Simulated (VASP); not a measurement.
## AlN (zinc blende): computed properties

Level of theory: LDA (Ceperley-Alder, Perdew-Zunger), VASP's LDA PAW potentials (set 64) (plane waves; VASP).

| Item | Value |
|---|---|
| space group | F-43m (216) |
| cell | a = b = c = 4.347 Å, α = β = γ = 90.00° |
| volume per atom | 10.27 Å^3/atom |
| band gap (over mesh and band path) | 3.23 eV |
| smallest direct gap (over mesh and band path) | 4.37 eV |
| band-edge character | indirect, Γ to X |
| density | 3.31 g/cm³ |
| mean ε∞ (DFPT) | 4.55 |
| mean ε∞ (independent particles) | 4.76 |
| mean static ε | 8.28 |
| optical Γ-point spectrum (without LO–TO splitting) | 668 (×3) cm⁻¹ |

```cif
data_AlN
_chemical_formula_sum 'Al1 N1'
_space_group_name_H-M_alt 'P 1'
_space_group_IT_number 1
_cell_length_a 3.07364
_cell_length_b 3.07364
_cell_length_c 3.07364
_cell_angle_alpha 60.000
_cell_angle_beta 60.000
_cell_angle_gamma 60.000
loop_
_space_group_symop_operation_xyz
  'x, y, z'
loop_
_atom_site_label
_atom_site_type_symbol
_atom_site_fract_x
_atom_site_fract_y
_atom_site_fract_z
_atom_site_occupancy
Al1 Al 0.00000 0.00000 0.00000 1
N1 N 0.25000 0.25000 0.25000 1
```

Measured: gap 5.34 eV (computed value off by -2.11 eV), as given by Daiki Deguchi et al., Japanese Journal of Applied Physics (2016), arXiv:1512.06930.

The compound is AlN in the zinc blende structure, a metastable form; wurtzite is the usual one. It was relaxed first. Symmetry was kept, so distortions that lower it aren't found.
